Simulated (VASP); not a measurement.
# In2Au: equation of state with PBEsol

Crystal: In2Au.

```
Au In
1.0
     0.00000    3.25100    3.25100
     3.25100    0.00000    3.25100
     3.25100    3.25100    0.00000
Au In
1 2
Direct
  0.00000 0.00000 0.00000
  0.75000 0.75000 0.75000
  0.25000 0.25000 0.25000
```

```
Program                : VASP 6.6.1
Task                   : equation of state
Functional             : PBEsol
Potentials or basis    : VASP PAW PBE potentials, release 64 (Au, In_d)
Cutoff                 : 520 eV
k mesh                 : 7 × 7 × 7
Occupations            : fermi-dirac, width 0.05 eV
Spin                   : no spin polarisation
Ladder                 : free
Further INCAR settings : ALGO = Normal; EDIFF = 1e-07; NBANDS = 26
```

```
Equilibrium volume                      : 23.45 Å³/atom
Bulk modulus                            : 61 GPa
Pressure derivative of the bulk modulus : 6.6 (rough: it moves with the points fitted)
```

Energy against volume, from the lowest point:
```tsv
volume (Å³/atom)	energy (meV/atom)
21.532	37.13
21.990	20.33
22.448	9.04
22.907	2.53
23.365	0.00
23.823	0.95
24.281	5.10
```

All runs of the series together: 110 s on 1 thread of Intel(R) Xeon(R) 6975P-C (Granite Rapids), with other jobs on the host.

Caveat: the fit is doubtful: noisy points or a state that changes with volume; the PAW data sets were made with another functional, which shifts forces and pressure a little. The run has no spin-orbit coupling, so splittings on Au are missing.
